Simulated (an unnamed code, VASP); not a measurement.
# BaS: VASP beside the unnamed code, part 2 of 2

Aim: how closely do two programs agree when they are given the same cell, functional and k mesh? The cell is taken from a series of VASP runs on this material, whose earlier steps may have relaxed, scaled or displaced it; both programs get it as it stands.

VASP 6.6.1 and the unnamed code.

So far: The structure; VASP: zone-centre phonons, PBE.

## 3. The unnamed code: zone-centre phonons, PBE

Level of this step: the unnamed code beside VASP: Kohn-Sham DFT, plane waves, PBE (unnamed code).

The unnamed code runs on its default PAW (the set named soft_2) files.

The same cell, functional and mesh now go to the unnamed code, which takes its cutoff from its data sets.

File input.yaml:

```yaml
crystal:
  lattice:
    - [0.0, 3.19375, 3.19375]
    - [3.19375, 0.0, 3.19375]
    - [3.19375, 3.19375, 0.0]
  atoms:
    - { symbol: Ba, position: [0.0, 0.0, 0.0] }
    - { symbol: S, position: [0.5, 0.5, 0.5] }
hamiltonian:
  xc: pbe
  pseudopotentials: { kind: paw }
kpoints:
  mp_grid: { grid: [12, 12, 12] }
scf:
  occupations: { method: fixed }
phonons:
  method: dfpt
  qpoints: [[0, 0, 0]]
  dielectric: true
  rigid_motions: translations
```

The run is started by

```sh
> dft run input.yaml --threads 4 --pin off --max-ram 9216MiB --backend cpu --events-out ev --progress --plain --runs-dir out
```

Numbers of over 12 decimals in the logs are rounded to 6 here.

Log:

```text
Engine: dft, aarch64-unknown-linux-gnu
Pseudopotentials: kind: paw
Pseudopotential: Ba, paw, valence charge 10, recommended cutoff 420 eV (normal), Ba.paw
Pseudopotential: S, paw, valence charge 6, recommended cutoff 420 eV (normal), S.paw
Functional definition: PBE
  parameter kappa = 0.804
  parameter beta = 0.066725
  exchange = pbe_x(kappa = kappa, mu = beta*pi^2/3)
  correlation = pbe_c(beta = beta)
Crystal: 2 atoms, lattice volume = 65.153 Å³
Basis set: ecut = 420 eV, 1243 PW (Γ), exchange–correlation on 64×64×64 points (8 copies of the dense FFT grid, shifted against one another)
Bands: 12, of which v1, the nominal top of the filled ones, is band 8 counted from 1 (7 counted from 0)
Symmetry: 48 space group operations
k-points: 163 of 1728 (irreducible under 8 space group operations, time reversal used)
Non-local potential: Ba, projectors of the file, l = 0: 3, l = 1: 2, l = 2: 2, l = 3: 2
Non-local potential: S, projectors of the file, l = 0: 2, l = 1: 2, l = 2: 2
PAW form: soft (Blöchl's): semilocal exchange-correlation on the pseudo side does not see the compensation charge
PAW one-centre angular grid: Ba, 194 points (default); XC on 64 Gauss nodes
PAW one-centre angular grid: S, 110 points (default); XC on 64 Gauss nodes
Initial density: superposition of atomic densities (neutral atoms: chi_scale 0, normalization atom), corrected by the library's trained network
Initial wavefunctions: pseudopotential atomic-orbital guess
Functional: x = pbe(κ = 0.804, μ = 0.219515), c = pbe(β = 0.066725)
SCF iter   1: F=—  HF=-6855.861346 eV  |F-HF|=—  |Δ(HF+E_count)|=         —  Δρ=7.61e-4  dr2=9.00e-4  ethr=1.77e-3  ⟨swp⟩=6.0  Hψ=11854  notcnv=0  defer=274
preconditioner: auto → none  [insulator: Δε(μ)=2.178 eV  Ē_g=11.940 eV  n_scr=14 (ndim 8)  ℏωp=17.2 eV  f_vac=0.000  ε∞_Penn≈3.1]
SCF iter   2: F=—  HF=-6855.860919 eV  |F-HF|=—  |Δ(HF+E_count)|=   4.26e-4  Δρ=2.54e-4  dr2=3.22e-5  ethr=5.62e-6  ⟨swp⟩=2.8  Hψ=4653  notcnv=0  defer=321
SCF iter   3: F=—  HF=-6855.860930 eV  |F-HF|=—  |Δ(HF+E_count)|=   1.02e-5  Δρ=1.06e-4  dr2=6.39e-6  ethr=2.01e-7  ⟨swp⟩=2.5  Hψ=3041  notcnv=0  defer=252
SCF iter   4: F=—  HF=-6855.860936 eV  |F-HF|=—  |Δ(HF+E_count)|=   6.32e-6  Δρ=3.16e-5  dr2=6.69e-7  ethr=4.00e-8  ⟨swp⟩=2.4  Hψ=2757  notcnv=0  defer=97
SCF iter   5: F=—  HF=-6855.860936 eV  |F-HF|=—  |Δ(HF+E_count)|=   9.65e-8  Δρ=4.14e-6  dr2=8.05e-9  ethr=4.18e-9  ⟨swp⟩=2.2  Hψ=2646  notcnv=0  defer=10
SCF iter   6: F=—  HF=-6855.860936 eV  |F-HF|=—  |Δ(HF+E_count)|=   1.51e-8  Δρ=7.12e-7  dr2=2.31e-10  ethr=5.03e-11  ⟨swp⟩=2.1  Hψ=3184  notcnv=0  defer=10
SCF iter   7: F=-6855.860936 eV  HF=-6855.860936 eV  |F-HF|=8.19e-12  |Δ(HF+E_count)|=  2.83e-10  Δρ=1.13e-7  dr2=1.67e-11  ethr=1.00e-12  ⟨swp⟩=8.8  Hψ=14852  notcnv=0
SCF 1 converged in 7 iterations: F = -6855.860936 eV  dr2 = 1.67e-11
  greatest PAW one-centre occupation: 0.955 electrons in one spin orbital (limit 2), on the Ba atom at site 0 (counted from 0), in its partial waves of l = 0
NSCF: frozen V_eff on 1 k-points
DFPT response loops at Γ: preconditioner auto → none (the input reference at scf.mixing.eps_inf says where Resta's filter doesn't serve); β = 0.50; Broyden in place of MSR1
SCF converged after 7 iterations
Free energy (F): -6855.860936 eV
Harris-Foulkes:  -6855.860936 eV  (|F-HF|=8.19e-12)
Internal energy: -6855.860936 eV  (E = F + TS)
E sigma→0 (E₀):  -6855.860936 eV
Fermi energy:    5.790254 eV
--- Per-component energies (eV) ---
  E_band       = -50.916124
  E_kinetic    = 276.531786
  E_local      = -402.114923  (includes V_loc(G=0)·N_el)
  E_nonlocal   = 85.192512
  E_hartree    = 127.585420
  E_xc         = -266.703529
  E_vxc        = -224.985800  (∫ρ·V_xc dr)
  E_paw        = -5826.114636  (= ΣΔE_a)
  E_vpaw       = -40.710546  (= ΣTr[D̂ρ^β])
  E_aug_tail   = -0.000000  (compensation charges beyond the density's cutoff)
  E_ewald      = -850.237565
  E_smearing   = -0.000000  (= −TS)
  E_closure    = 0.000000  (closes the sum)
  Σ components = -6855.860936   (vs F -6855.860936, Δ=0.00e0)
--- Band table (eV; the first three rows and the last of 163) ---
  k-point 0: bands = [... 4 lower, -4.4991, 5.7903, 5.7903, 5.7903, 9.4798, 9.7567, 9.7567, 9.7567]
  k-point 1: bands = [... 4 lower, -4.3242, 5.6023, 5.6993, 5.6993, 9.6929, 9.8040, 9.8558, 9.8558]
  k-point 2: bands = [... 4 lower, -4.0100, 5.1715, 5.4754, 5.4754, 9.7561, 10.1428, 10.1428, 10.4388]
  k-point 162: bands = [... 4 lower, -3.8540, 4.7326, 5.3673, 5.3673, 10.0873, 10.0873, 12.1573, 12.7116]
--- Phonons (Γ-DFPT): 2 representative perturbations + reference, on 163 of 1728 k-points (Σ response iterations 6) ---
  k mesh reduced under 8 symmetry operations, with k and −k counted as one. Each operation leaves every solved perturbation unchanged. A smaller set is not considered because the run solves the response to a homogeneous field
  ASR residual: 8.304e-5 → 0.000e0 eV/Å²; symmetrization residual: 1.887e-6 eV/Å²
  ASR residual per site (eV/Å²): 6.27e-5 8.30e-5
  Γ frequencies (cm⁻¹): 0.00 0.00 0.00 141.85 141.85 141.85
  ε∞ (high-frequency dielectric tensor):
        4.788242    -0.000000    -0.000000
        0.000000     4.788242    -0.000000
        0.000000     0.000000     4.788242
  ε⁰ (static dielectric tensor: ions relaxed, cell fixed):
       14.621681    -0.000000    -0.000000
       -0.000000    14.621681    -0.000000
        0.000000    -0.000000    14.621681
  ε⁰ − ε∞ (ionic part):
        9.833439    -0.000000    -0.000000
       -0.000000     9.833439    -0.000000
       -0.000000    -0.000000     9.833439
  softest optical mode at Γ: 141.85 cm⁻¹; the repairs (sum rule, projections) moved no ω² at Γ by more than (0.89 cm⁻¹)²
  Born effective charges Z* (e; rows j = field, columns β = displacement):
    site 0:
         2.60942    0.00000   -0.00000
        -0.00000    2.60942    0.00000
         0.00000    0.00000    2.60942
    site 1:
        -2.60942   -0.00000    0.00000
         0.00000   -2.60942   -0.00000
         0.00000   -0.00000   -2.60942
  Z* charge neutrality: 2.187e-5 e pre-enforcement
  k-mesh period / interband length: 54.2 Å / 1.98 Å = 27.36 at k = (0.0000, 0.0000, 0.0000), direct gap 3.690 eV — 14 or more, which is no proof of convergence
  optical modes at Γ without the LO–TO term, one row a degenerate level:
      ω (cm⁻¹)  modes    IR ((D/Å)²/amu)
        141.85      3            18.1314
  optical modes at Γ + LO–TO along q̂ = [1.0000, 0.0000, 0.0000]:
      ω (cm⁻¹)  modes    IR ((D/Å)²/amu)
        141.85      2            12.0876
        247.87      1             6.0438
  optical modes at Γ + LO–TO along q̂ = [0.0000, 1.0000, 0.0000]:
      ω (cm⁻¹)  modes    IR ((D/Å)²/amu)
        141.85      2            12.0876
        247.87      1             6.0438
  optical modes at Γ + LO–TO along q̂ = [0.0000, 0.0000, 1.0000]:
      ω (cm⁻¹)  modes    IR ((D/Å)²/amu)
        141.85      2            12.0876
        247.87      1             6.0438
--- Phonons (arbitrary-q DFPT): 1 explicit q-point ---
  q = [0, 0, 0] (of the zone-centre solve; hermiticity 1.96e-6, symmetrization 2.26e-14): -0.00 -0.00 0.00 141.85 141.85 141.85
  sum rule: each row above includes the acoustic sum rule's correction from the zone centre's row sums; it moved no ω² by more than (0.84 cm⁻¹)²
```

Wall time 14 s (4 threads of Arm Neoverse V2, shared host); peak memory 0.79 GiB.

## 4. Differences

Known differences besides the potentials themselves: the cutoff is 420 eV in the unnamed code and 400 eV in VASP; VASP leaves aspherical gradient terms in its spheres out (LASPH is not set), the unnamed code keeps them. Total energies have different zeros and are not compared.

Both answers:

```
                                     quantity  unnamed  VASP  difference
                                        ε∞ xx    4.79   4.88     -1.92 %
                                        ε∞ yy    4.79   4.88     -1.92 %
                                        ε∞ zz    4.79   4.88     -1.92 %
Born charge of Ba1 (mean of the diagonal) (e)    2.61   2.62       -0.01
 Born charge of S2 (mean of the diagonal) (e)   -2.61  -2.62       +0.01
                   optical mode 1 to 3 (cm⁻¹)   141.8  148.9     -4.70 %
```

Modes are paired by rising frequency and degeneracy, not by their patterns, so a pair may still set unlike modes beside each other.

## 5. Other set-ups

Further runs change the set-up of one program: the unnamed code's method, potentials or start, or VASP's data sets, cutoff or form of LDA. The table gives the unnamed code less VASP for each quantity, since a change that brings one quantity closer may part another.

```
                              run  optical mode 1 to 3 (%)
                         as above                     -4.7
The unnamed code's all-electron LAPW method                     -4.7
```

The further unnamed-code run took 25 s on 4 threads of Arm Neoverse V2, shared host.

## 6. What came out

| Property | Result |
| --- | --- |
| r.m.s. difference of the optical zone-centre modes, each program's sorted by frequency (zone-centre phonons, PBE) | 7.0 cm⁻¹ |
| difference in optical mode 1 to 3 (zone-centre phonons, PBE) | -4.7 % |

**Reading.** The r.m.s. difference of the optical zone-centre modes, each program's sorted by frequency is 7.0 cm⁻¹ (zone-centre phonons, PBE). Among the rows given in per cent, the largest difference of the zone-centre phonons, PBE pair is in optical mode 1 to 3, -4.7 %. For zone-centre phonons, PBE, no further run moves any of the tabulated differences by more than a quarter of its size. Such differences can come from data sets, numerical settings and the points named under the comparisons, not from the functional's error against experiment.

[Lines on the potential files, build, host, timing and source positions are cut from VASP's logs without a mark.]

[Logs are printed without paths, hosts, clocks, repeated set-up lines and the standing remarks that a program may print on its own settings, such as how far it seeks lower states.]

[Hosts, paths, dates, database ids (printed as entryN), source tags and the programs' standing remarks are cut or masked in the printed files.]
